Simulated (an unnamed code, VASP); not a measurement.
# Ga2O3: VASP beside the unnamed code

Aim: how closely do two programs agree when they are given the same cell, functional and k mesh? The cell is taken from a series of runs on this material, whose earlier steps may have relaxed, scaled, displaced or heated it; both programs get it as it stands.

Method: plane waves, with VASP 6.6.1 beside it; PBE, in the unnamed code.

## (1) Set-up

Symmetry: C2/m, No. 12, monoclinic system. The conventional cell has a = 11.725 Å, b = 3.037 Å, c = 5.785 Å, α = 90.00°, β = 103.30°, γ = 90.00°. Ga has 4 O at 1.82 to 1.84 Å nearest. Nearest to Ga lie 6 O at 1.89 to 2.04 Å. O has 3 Ga at 1.82 to 1.95 Å nearest. Nearest to O lie 4 Ga at 1.84 to 2.04 Å. Nearest to O lie 3 Ga at 1.83 to 1.89 Å. Farther neighbours and most contacts between anions are not listed.

## (2) the unnamed code: single point, PBE, pair 1

The unnamed code runs on its PAW soft_1 files.

A single point takes one fixed geometry, so differences don't come from the geometry; what else differs is listed under the comparison.

input.yaml reads:

```yaml
crystal:
  lattice:
    - [5.86272, -1.51855, 0.0]
    - [5.86272, 1.51855, 0.0]
    - [-1.3305493401, 0.0, 5.630008738]
  atoms:
    - { symbol: Ga, position: [0.096324801, 0.096324801, 0.8053932869] }
    - { symbol: Ga, position: [0.903675199, 0.903675199, 0.1946067131] }
    - { symbol: Ga, position: [0.6591308669, 0.6591308669, 0.316060188] }
    - { symbol: Ga, position: [0.3408691331, 0.3408691331, 0.683939812] }
    - { symbol: O, position: [0.1766039467, 0.1766039467, 0.115370913] }
    - { symbol: O, position: [0.8233960533, 0.8233960533, 0.884629087] }
    - { symbol: O, position: [0.1687792186, 0.1687792186, 0.5542711411] }
    - { symbol: O, position: [0.8312207814, 0.8312207814, 0.4457288589] }
    - { symbol: O, position: [0.493222881, 0.493222881, 0.2440502619] }
    - { symbol: O, position: [0.506777119, 0.506777119, 0.7559497381] }
kpoints:
  mp_grid: { grid: [8, 8, 4] }
  band_path:
    path:
      - [0.0, 0.0, 0.0]
      - [-0.2663944, 0.2663944, 0.0]
      - [-0.7336056, -0.2663944, 0.0]
      - [-0.5, -0.5, 0.0]
      - [-0.5, -0.5, 0.5]
      - [-0.74186107, -0.25813893, 0.5]
      - [-0.25813893, 0.25813893, 0.5]
      - [0.0, 0.0, 0.5]
      - [-0.548372214, -0.451627786, 0.5]
    npoints: 1
hamiltonian:
  xc: pbe
  pseudopotentials: { kind: paw, paw: { folder: soft_1 } }
scf:
  occupations: { method: fermi_dirac, width: 0.02 }
  n_extra_bands: 7
output:
  eigenvalues: true
  forces: true
  stress: true
```

On the command line:

```sh
dft run input.yaml --threads 2 --pin off --max-ram 73728MiB --backend cuda --events-out ev --progress --plain --runs-dir out --devices 1 --max-vram 13GiB
```

Numbers of over 12 decimals in the logs are rounded to 6 here.

What it wrote:

```text
scf.n_extra_bands = 7 over 44 filled bands (N_el = 88.0): the run solves 51 bands
GPUs: using 1 of 1 available (devices: 1).
Engine: dft, x86_64-unknown-linux-gnu
Pseudopotentials: kind: paw
Pseudopotential: Ga, paw, valence charge 13, recommended cutoff 420 eV (normal), soft_1/Ga.paw
Pseudopotential: O, paw, valence charge 6, recommended cutoff 420 eV (normal), soft_1/O.paw
Functional definition: PBE
  parameter kappa = 0.804
  parameter beta = 0.066725
  exchange = pbe_x(kappa = kappa, mu = beta*pi^2/3)
  correlation = pbe_c(beta = beta)
device memory: the entry about to start is reckoned to put 3.2 GiB on a device that reports 48.1 GiB free (of which the cap on the GPU budget leaves the run 13.0 GiB)
GPU FFT provider: cuFFT
GPU libraries: cuBLAS 13.8.2, cuFFT 12.4.0, cuSOLVER 12.3.4
Crystal: 10 atoms, lattice volume = 100.246 Å³
Basis set: ecut = 420 eV, 1955 PW (Γ), exchange–correlation on 90×90×80 points (8 copies of the dense FFT grid, shifted against one another)
Bands: 51, of which v1, the nominal top of the filled ones, is band 44 counted from 1 (43 counted from 0)
Symmetry: 4 space group operations
Space group: C2/m (ITA 12), of the structure as read, at distance tolerance 4.6e-5 Å
k-points: 78 of 256
Non-local potential: Ga, projectors of the file, l = 0: 2, l = 1: 2, l = 2: 3, l = 3: 1
Non-local potential: O, projectors of the file, l = 0: 2, l = 1: 2, l = 2: 1
PAW form: soft (Blöchl's): semilocal exchange-correlation on the pseudo side does not see the compensation charge
PAW one-centre angular grid: Ga, 590 points (default); XC on 64 Gauss nodes
PAW one-centre angular grid: O, 110 points (default); XC on 64 Gauss nodes
Initial density: superposition of atomic densities (chi_scale 0.1, normalization cell, long waves kept (reshape's long-wave potential 0.04 eV rms))
Initial wavefunctions: pseudopotential atomic-orbital guess
GPU buffer pool allocated for 81000 grid points (all kernels)
GPU transforms: local potential and band sums: pruned to the plane-wave sphere, on 45×45×40
Functional: x = pbe(κ = 0.804, μ = 0.219515), c = pbe(β = 0.066725)
SCF iter   1: F=—  HF=-18542.239028 eV  |F-HF|=—  |Δ(HF+E_count)|=         —  Δρ=1.26e-1  dr2=7.85e0  ethr=3.10e-3  ⟨swp⟩=6.4  Hψ=13099  notcnv=0
preconditioner: auto → Resta (q_TF=auto, 2.670 Å⁻¹)  ε∞=4.7  [insulator: Δε(μ)=3.155 eV  Ē_g=18.136 eV  σ=0.020 eV  W_gap=1.00  n_scr=32 (ndim 8)  ℏωp=34.8 eV  f_vac=0.000  D(μ)=0.00/eV (n_scr^D=0)  ε∞_Penn≈4.7]
SCF iter   2: F=—  HF=-18540.260481 eV  |F-HF|=—  |Δ(HF+E_count)|=    1.98e0  Δρ=5.60e-2  dr2=1.50e0  ethr=3.10e-3  ⟨swp⟩=2.1  Hψ=8151  notcnv=0  defer=153
SCF iter   3: F=—  HF=-18539.738112 eV  |F-HF|=—  |Δ(HF+E_count)|=   5.22e-1  Δρ=1.67e-2  dr2=2.05e-1  ethr=1.70e-3  ⟨swp⟩=3.0  Hψ=6053  notcnv=0  defer=153
SCF iter   4: F=—  HF=-18539.688212 eV  |F-HF|=—  |Δ(HF+E_count)|=   4.99e-2  Δρ=5.16e-3  dr2=1.99e-2  ethr=2.33e-4  ⟨swp⟩=2.0  Hψ=7183  notcnv=0  defer=153
SCF iter   5: F=—  HF=-18539.700688 eV  |F-HF|=—  |Δ(HF+E_count)|=   1.25e-2  Δρ=2.65e-3  dr2=5.00e-3  ethr=2.27e-5  ⟨swp⟩=2.0  Hψ=7486  notcnv=0  defer=153
SCF iter   6: F=—  HF=-18539.703750 eV  |F-HF|=—  |Δ(HF+E_count)|=   3.06e-3  Δρ=4.92e-4  dr2=2.58e-4  ethr=5.69e-6  ⟨swp⟩=2.0  Hψ=7182  notcnv=0  defer=153
SCF iter   7: F=—  HF=-18539.703595 eV  |F-HF|=—  |Δ(HF+E_count)|=   1.55e-4  Δρ=3.48e-4  dr2=9.19e-5  ethr=2.93e-7  ⟨swp⟩=2.0  Hψ=7329  notcnv=0  defer=153
SCF iter   8: F=—  HF=-18539.703927 eV  |F-HF|=—  |Δ(HF+E_count)|=   3.33e-4  Δρ=6.61e-5  dr2=3.28e-6  ethr=1.04e-7  ⟨swp⟩=2.0  Hψ=7214  notcnv=0  defer=153
SCF iter   9: F=—  HF=-18539.703931 eV  |F-HF|=—  |Δ(HF+E_count)|=   3.63e-6  Δρ=1.55e-5  dr2=2.25e-7  ethr=3.73e-9  ⟨swp⟩=2.0  Hψ=7159  notcnv=0  defer=153
SCF iter  10: F=—  HF=-18539.703931 eV  |F-HF|=—  |Δ(HF+E_count)|=   2.27e-7  Δρ=1.10e-5  dr2=8.38e-8  ethr=1.14e-10  ⟨swp⟩=10.8  Hψ=17840  notcnv=0
SCF iter  11: F=-18539.703931 eV  HF=-18539.703931 eV  |F-HF|=3.85e-9  |Δ(HF+E_count)|=   6.04e-8  Δρ=2.23e-6  dr2=4.16e-9  ethr=9.52e-11  ⟨swp⟩=4.0  Hψ=14389  notcnv=0
SCF 1 converged in 11 iterations: F = -18539.703931 eV  dr2 = 4.16e-9
  greatest PAW one-centre occupation: 0.998 electrons in one spin orbital (limit 2), on the Ga atom at site 3 (counted from 0), in its partial waves of l = 2
device memory: the entry about to start is reckoned to put 2.1 GiB on a device that reports 50.1 GiB free (of which the cap on the GPU budget leaves the run 13.0 GiB)
NSCF: frozen V_eff on 9 k-points
SCF converged after 11 iterations
Free energy (F): -18539.703931 eV
Harris-Foulkes:  -18539.703931 eV  (|F-HF|=3.85e-9)
Internal energy: -18539.703931 eV  (E = F + TS)
E sigma→0 (E₀):  -18539.703931 eV
Fermi energy:    10.147463 eV
--- Per-component energies (eV) ---
  E_band       = -41.007178
  E_kinetic    = 1471.504805
  E_local      = -6734.566619  (includes V_loc(G=0)·N_el)
  E_nonlocal   = -30.709116
  E_hartree    = 3990.468591
  E_xc         = -679.730490
  E_vxc        = -769.762565  (∫ρ·V_xc dr)
  E_paw        = -8983.880185  (= ΣΔE_a)
  E_vpaw       = -1958.416021  (= ΣTr[D̂ρ^β])
  E_aug_tail   = 0.003820  (compensation charges beyond the density's cutoff)
  E_ewald      = -7572.794736
  E_smearing   = -0.000000  (= −TS)
  E_closure    = 0.000000  (closes the sum)
  Σ components = -18539.703931   (vs F -18539.703931, Δ=0.00e0)
--- Forces (eV/Å), atoms counted from 1 ---
  atom   1  Ga     0.00115294     0.00000000    -0.00068138
  atom   2  Ga    -0.00115294     0.00000000     0.00068138
  atom   3  Ga    -0.00105025     0.00000000    -0.00215205
  atom   4  Ga     0.00105025     0.00000000     0.00215205
  atom   5  O     -0.00080586     0.00000000     0.00362965
  atom   6  O      0.00080586     0.00000000    -0.00362965
  atom   7  O      0.00355920     0.00000000    -0.00102601
  atom   8  O     -0.00355920     0.00000000     0.00102601
  atom   9  O      0.00189842     0.00000000    -0.00191640
  atom  10  O     -0.00189842     0.00000000     0.00191640
  max |Σ_I F_I| component: 1.08e-18 eV/Å
--- Stress (GPa, compression-positive) ---
       17.461858       0.000000      -0.946438
        0.000000      14.055452       0.000000
       -0.946438       0.000000      15.678412
  P = ⅓ Tr σ = 15.7319 GPa (157.319 kbar)
--- Band table (eV; the first three rows and the last of 78) ---
  k-point 0: bands = [... 40 lower, 8.0749, 8.2849, 8.4622, 8.7904, 11.4698, 14.7485, 15.7446, 15.9044, ... 3 higher]
  k-point 1: bands = [... 40 lower, 8.0828, 8.2023, 8.2722, 8.5345, 12.3841, 14.8829, 15.7267, 15.9131, ... 3 higher]
  k-point 2: bands = [... 40 lower, 7.9501, 8.1018, 8.3611, 8.4801, 13.8122, 13.9531, 15.9680, 16.0202, ... 3 higher]
  k-point 77: bands = [... 40 lower, 8.1442, 8.2635, 8.3342, 8.6991, 14.2843, 14.3772, 15.4489, 15.4724, ... 3 higher]
```

Run time: 15 s. Hardware: 1 × NVIDIA H100 80GB HBM3 (shared by up to 6 runs) with 2 threads of AMD EPYC 7R13 (Zen 3), shared host; peak memory 0.96 GiB.

The column dr2 measures how far the density is from self-consistency, as an energy; F and HF (Harris–Foulkes) agree once it is small.

## (3) VASP: single point, PBE, pair 1

The same cell, functional, mesh and smearing now go to VASP, with its own data sets.

Lines of VASP's logs that name or quote its potential files are left out.

INCAR reads:

```
SYSTEM = Ga2O3
PREC = Accurate
ENCUT = 600
EDIFF = 1E-06
NELM = 120
ISMEAR = -1
SIGMA = 0.02
LREAL = .FALSE.
ALGO = Normal
GGA = PE
NBANDS = 54
LORBIT = 11
LWAVE = .FALSE.
LCHARG = .FALSE.
ISIF = 2
LASPH = .TRUE.
GGA_COMPAT = .FALSE.
EFERMI = MIDGAP
KPAR = 2
```

POSCAR reads:

```
Ga2O3
1.0
    5.8627200000     -1.5185500000      0.0000000000
    5.8627200000      1.5185500000      0.0000000000
   -1.3305493401      0.0000000000      5.6300087380
Ga O
4 6
Direct
    0.0963248010      0.0963248010      0.8053932869
    0.9036751990      0.9036751990      0.1946067131
    0.6591308669      0.6591308669      0.3160601880
    0.3408691331      0.3408691331      0.6839398120
    0.1766039467      0.1766039467      0.1153709130
    0.8233960533      0.8233960533      0.8846290870
    0.1687792186      0.1687792186      0.5542711411
    0.8312207814      0.8312207814      0.4457288589
    0.4932228810      0.4932228810      0.2440502619
    0.5067771190      0.5067771190      0.7559497381
```

KPOINTS reads:

```
Automatic mesh
0
Gamma
8 8 4
0 0 0
```

PAW data sets: Ga_d and O (PBE family, release 64).

On the command line:

```sh
mpirun -np 2 vasp_std
```

What it wrote:

```text
[banner, memory and clock lines left out]
running    2 mpi-ranks, on    1 nodes
 distrk:  each k-point on    1 cores,    2 groups
 distr:  one band on    1 cores,    1 groups

 POSCAR found type information on POSCAR GaO
 POSCAR found :  2 types and      10 ions
 LDA part: xc-table for (Slater+PW92), standard interpolation
 POSCAR, INCAR and KPOINTS ok, starting setup
 FFT: planning ... GRIDC
 FFT: planning ... GRID_SOFT
 FFT: planning ... GRID
 WAVECAR not read
 entering main loop
       N       E                     dE             d eps       ncg     rms          rms(c)
DAV:   1     0.128646070770E+04    0.12865E+04   -0.43837E+04 10054   0.331E+03
DAV:   2     0.221778724622E+03   -0.10647E+04   -0.10031E+04  8528   0.878E+02
DAV:   3    -0.455887928058E+02   -0.26737E+03   -0.25972E+03  9730   0.281E+02
DAV:   4    -0.675821999248E+02   -0.21993E+02   -0.21744E+02 10194   0.863E+01
DAV:   5    -0.684451868148E+02   -0.86299E+00   -0.86091E+00 11208   0.173E+01    0.178E+01
DAV:   6    -0.590331113479E+02    0.94121E+01   -0.31563E+01 15530   0.653E+01    0.477E+00
DAV:   7    -0.592375643716E+02   -0.20445E+00   -0.36047E+00  9372   0.105E+01    0.345E+00
DAV:   8    -0.592224792776E+02    0.15085E-01   -0.53825E-01 12738   0.831E+00    0.132E+00
DAV:   9    -0.591857918674E+02    0.36687E-01   -0.18583E-01 12766   0.595E+00    0.187E-01
DAV:  10    -0.591875356738E+02   -0.17438E-02   -0.18946E-02 11158   0.122E+00    0.149E-01
DAV:  11    -0.591878362505E+02   -0.30058E-03   -0.26008E-03 10312   0.611E-01    0.727E-02
DAV:  12    -0.591879115364E+02   -0.75286E-04   -0.68866E-04 11658   0.528E-01    0.163E-02
DAV:  13    -0.591879267886E+02   -0.15252E-04   -0.14104E-04 11844   0.112E-01    0.101E-02
DAV:  14    -0.591879271639E+02   -0.37533E-06   -0.38786E-05 10282   0.582E-02    0.924E-03
DAV:  15    -0.591879260671E+02    0.10968E-05   -0.50317E-06  9946   0.266E-02    0.328E-03
DAV:  16    -0.591879260682E+02   -0.10696E-08   -0.22342E-06  5798   0.164E-02
   1 F= -.59187926E+02 E0= -.59187926E+02  d E =0.000000E+00
```

Hardware: 2 MPI ranks of AMD EPYC 7R43 (Zen 3), shared host.

Parts of OUTCAR (step 3):

```text
ion  position               nearest neighbor table
   1  0.096  0.096  0.805-   5 1.82  10 1.83  10 1.83   7 1.84
   2  0.904  0.904  0.195-   6 1.82   9 1.83   9 1.83   8 1.84
   3  0.659  0.659  0.316-   9 1.89   5 1.95   5 1.95   8 1.98   7 2.04   7 2.04
   4  0.341  0.341  0.684-  10 1.89   6 1.95   6 1.95   7 1.98   8 2.04   8 2.04
   5  0.177  0.177  0.115-   1 1.82   3 1.95   3 1.95
   6  0.823  0.823  0.885-   2 1.82   4 1.95   4 1.95
   7  0.169  0.169  0.554-   1 1.84   4 1.98   3 2.04   3 2.04
   8  0.831  0.831  0.446-   2 1.84   3 1.98   4 2.04   4 2.04
   9  0.493  0.493  0.244-   2 1.83   2 1.83   3 1.89
  10  0.507  0.507  0.756-   1 1.83   1 1.83   4 1.89

  LATTYP: Found a base centered monoclinic cell.
 ALAT       =    11.7254400000
 B/A-ratio  =     0.2590179985
 C/A-ratio  =     0.4933800431
 COS(beta)  =    -0.2299959860

 Subroutine GETGRP returns: Found  4 space group operations
 (whereof  4 operations were pure point group operations)

The static configuration has the point symmetry C_2h.

 Found     78 irreducible k-points:

   k-points           NKPTS =     78   k-points in BZ     NKDIM =     78   number of bands    NBANDS=     54

   dimension x,y,z NGX =    48 NGY =   48 NGZ =   48
   dimension x,y,z NGXF=    96 NGYF=   96 NGZF=   96

   ENCUT  =  600.0 eV  44.10 Ry    6.64 a.u.  12.10 12.10 11.55*2*pi/ulx,y,z

   NELECT =      88.0000    total number of electrons

 k-points in reciprocal lattice and weights: Automatic mesh
   0.00000000  0.00000000  0.00000000       0.004
   0.12500000  0.00000000  0.00000000       0.016
   0.25000000  0.00000000  0.00000000       0.016
   0.37500000  0.00000000  0.00000000       0.016
   0.50000000  0.00000000  0.00000000       0.008
   0.12500000  0.12500000  0.00000000       0.008
   0.25000000  0.12500000  0.00000000       0.016
   0.37500000  0.12500000  0.00000000       0.016
   0.50000000  0.12500000  0.00000000       0.016
[...]
-0.37500000  0.37500000  0.50000000       0.008
   0.50000000  0.50000000  0.50000000       0.004

 average (electrostatic) potential at core
       1 -63.9010       2 -63.9010       3 -63.7372       4 -63.7372       5 -69.2546
       6 -69.2546       7 -69.6727       8 -69.6727       9 -69.5648      10 -69.5648

 E-fermi :   5.6533

 k-point     1 :       0.0000    0.0000    0.0000
  band No.  band energies     occupation
    ...
     40       3.5985      2.00000
     41       3.6062      2.00000
     42       3.8163      2.00000
     43       3.9954      2.00000
     44       4.3219      2.00000
     45       6.9848      0.00000
     46      10.2539      0.00000
     47      11.2534      0.00000
     48      11.4160      0.00000
     49      12.0840      0.00000
    ...

 k-point     2 :       0.1250    0.0000    0.0000
  band No.  band energies     occupation
    ...
     40       3.3578      2.00000
     41       3.4315      2.00000
     42       3.7191      2.00000
     43       3.9180      2.00000
     44       4.3106      2.00000
     45       7.8201      0.00000
     46      10.5323      0.00000
     47      11.6285      0.00000
     48      11.7866      0.00000
     49      12.5737      0.00000
    ...

 k-point     3 :       0.2500    0.0000    0.0000
  band No.  band energies     occupation
    ...
     40       3.2340      2.00000
     41       3.2881      2.00000
     42       3.4720      2.00000
     43       3.7756      2.00000
     44       4.2542      2.00000
     45       9.3163      0.00000
     46      10.8925      0.00000
     47      11.5747      0.00000
     48      12.5568      0.00000
     49      13.1303      0.00000
    ...

  Total       11.1256814      9.1083216     10.0586109      0.0000000      0.0000000     -0.5750921
  in kB      177.8156115    145.5732655    160.7612143      0.0000000      0.0000000     -9.1913787
  external PRESSURE =     161.3833638 kB  Pullay stress =       0.0000000 kB

  energy-cutoff  :      600.00
  volume of cell :      100.25
      direct lattice vectors                 reciprocal lattice vectors
     5.862720000 -1.518550000  0.000000000     0.085284646 -0.329261467  0.020155462
     5.862720000  1.518550000  0.000000000     0.085284646  0.329261467  0.020155462
    -1.330549340  0.000000000  5.630008738     0.000000000  0.000000000  0.177619618

 POSITION                                       TOTAL-FORCE (eV/Angst)
 -----------------------------------------------------------------------------------
      0.05784      0.00000      4.53437         0.007789      0.000000      0.001236
     10.33706      0.00000      1.09564        -0.007789      0.000000     -0.001236
      7.30807      0.00000      1.77942        -0.018734      0.000000     -0.010819
      3.08682      0.00000      3.85059         0.018734      0.000000      0.010819
      1.91725      0.00000      0.64954         0.024653      0.000000     -0.009790
      8.47764      0.00000      4.98047        -0.024653      0.000000      0.009790
      1.24153      0.00000      3.12055        -0.018156      0.000000      0.002248
      9.15337      0.00000      2.50946         0.018156      0.000000     -0.002248
      5.45853      0.00000      1.37401         0.004814      0.000000     -0.000150
      4.93636      0.00000      4.25600        -0.004814      0.000000      0.000150
 -----------------------------------------------------------------------------------
    total drift:                               -0.000000      0.000000      0.000000

  FREE ENERGIE OF THE ION-ELECTRON SYSTEM (eV)
  ---------------------------------------------------
  free  energy   TOTEN  =       -59.1879260682 eV

  energy  without entropy=      -59.1879260682  energy(sigma->0) =      -59.18792607

 total charge
# of ion       s       p       d       tot
------------------------------------------
    1        0.738   0.894  10.296  11.928
    2        0.738   0.894  10.296  11.928
    3        0.665   0.759  10.282  11.706
    4        0.665   0.759  10.282  11.706
    5        1.554   3.524   0.000   5.077
    6        1.554   3.524   0.000   5.077
    7        1.556   3.544   0.000   5.100
    8        1.556   3.544   0.000   5.100
    9        1.546   3.572   0.000   5.119
   10        1.546   3.572   0.000   5.119
--------------------------------------------------
tot         12.118  24.586  41.156  77.859

[... 3 further parts left out ...]
```

The run ends at a pressure of 16.14 GPa, with forces up to 0.027 eV/Å.

## (4) Differences

Known differences besides the potentials themselves: the cutoff is 420 eV in the unnamed code and 600 eV in VASP. Total energies have different zeros and are not compared.

Compared:

| quantity | unnamed code | VASP | difference |
| --- | --- | --- | --- |
| pressure (GPa) | 15.73 | 16.14 | -0.41 |
| gap on the k mesh (eV) | 2.679 | 2.663 | +0.016 |

The largest component of a force difference here is 25 meV/Å. A gap on the mesh is an upper bound, since the band edges may lie between its points.

[end of part 1 of 2]

[Lines on the potential files, build, host, timing and source positions are cut from VASP's logs without a mark.]

[Logs are printed without paths, hosts, clocks, repeated set-up lines and the standing remarks that a program may print on its own settings, such as how far it seeks lower states.]

[Hosts, paths, dates, database ids (printed as entryN), source tags and the programs' standing remarks are cut or masked in the printed files.]

[VASP runs that did not converge can be left out without a line of their own.]
